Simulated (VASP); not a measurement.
CeRh3C:

```
CELL_PARAMETERS angstrom
4.22855 0.00000 0.00000
0.00000 4.22855 0.00000
0.00000 0.00000 4.22855
ATOMIC_POSITIONS crystal
Ce 0.00000 0.00000 0.00000
Rh 0.50000 0.00000 0.50000
Rh 0.50000 0.50000 0.00000
Rh 0.00000 0.50000 0.50000
C 0.50000 0.50000 0.50000
```

The cell is a database's computed one.

| Item | Value |
| --- | --- |
| Program | VASP 6.6.1 |
| Task | single point |
| Functional | PBE |
| Potentials or basis | VASP PAW PBE potentials, release 64 (Ce, Rh_pv, C) |
| Cutoff | 520 eV |
| k mesh | 6 × 6 × 6 |
| Occupations | fermi-dirac, width 0.05 eV |
| Spin | collinear spin, ferromagnetic start |
| Starting moments | [1.0, 0.6, 0.6, 0.6, 0.0] μB |

On this cell: pressure -1.5 GPa; largest force zero by symmetry; net moment 0.00 μB per cell; band gap on the k mesh none (metal or under the smearing width).

The same run follows on a disturbed copy (atoms moved at random, drawn with an rms of 0.05 Å):

```xyz
5
Lattice="4.2285 0.0000 0.0000 0.0000 4.2285 0.0000 0.0000 0.0000 4.2285" Properties=species:S:1:pos:R:3 pbc="T T T"
Ce   -0.0206    0.0220   -0.0062
Rh    2.1635    0.0048    2.1069
Rh    2.1251    2.1074    0.0052
Rh   -0.0475    2.1557    2.0740
C     2.0772    2.1090    2.1056
```

Task: What does the disturbed cell give?

Result: The energy (extrapolated to zero smearing) moves by +3.3 meV/atom; pressure -1.3 GPa; largest force 0.287 eV/Å; net moment 0.00 μB per cell; band gap on the k mesh none (metal or under the smearing width).

Forces in eV/Å, atoms in the order of the input:
```
Ce   0.205 -0.041 -0.077
Rh  -0.246 -0.009  0.004
Rh  -0.088  0.101 -0.134
Rh   0.240 -0.093  0.127
C   -0.110  0.042  0.080
```

Stress tensor (GPa, compression positive):
```
-1.16 -0.20  0.09
-0.20 -1.32  0.01
 0.09  0.01 -1.50
```

Caveats: the magnetic or orbital state may not be the lowest; spin-orbit coupling is left out, which moves the levels of the heavy elements; without U or exact exchange the f levels are misplaced, which can close gaps and shift moments and volumes.

Run times: of two timed runs behind this (PBE single point; inputs of 5 atoms), the shorter took 3.5 min of wall time and the longer 26 min, on one MPI rank of Intel Xeon 6975P-C (Granite Rapids). Launch command: `mpirun -np 1 vasp_std > vasp.out`. The hosts were shared, so the times are rough.
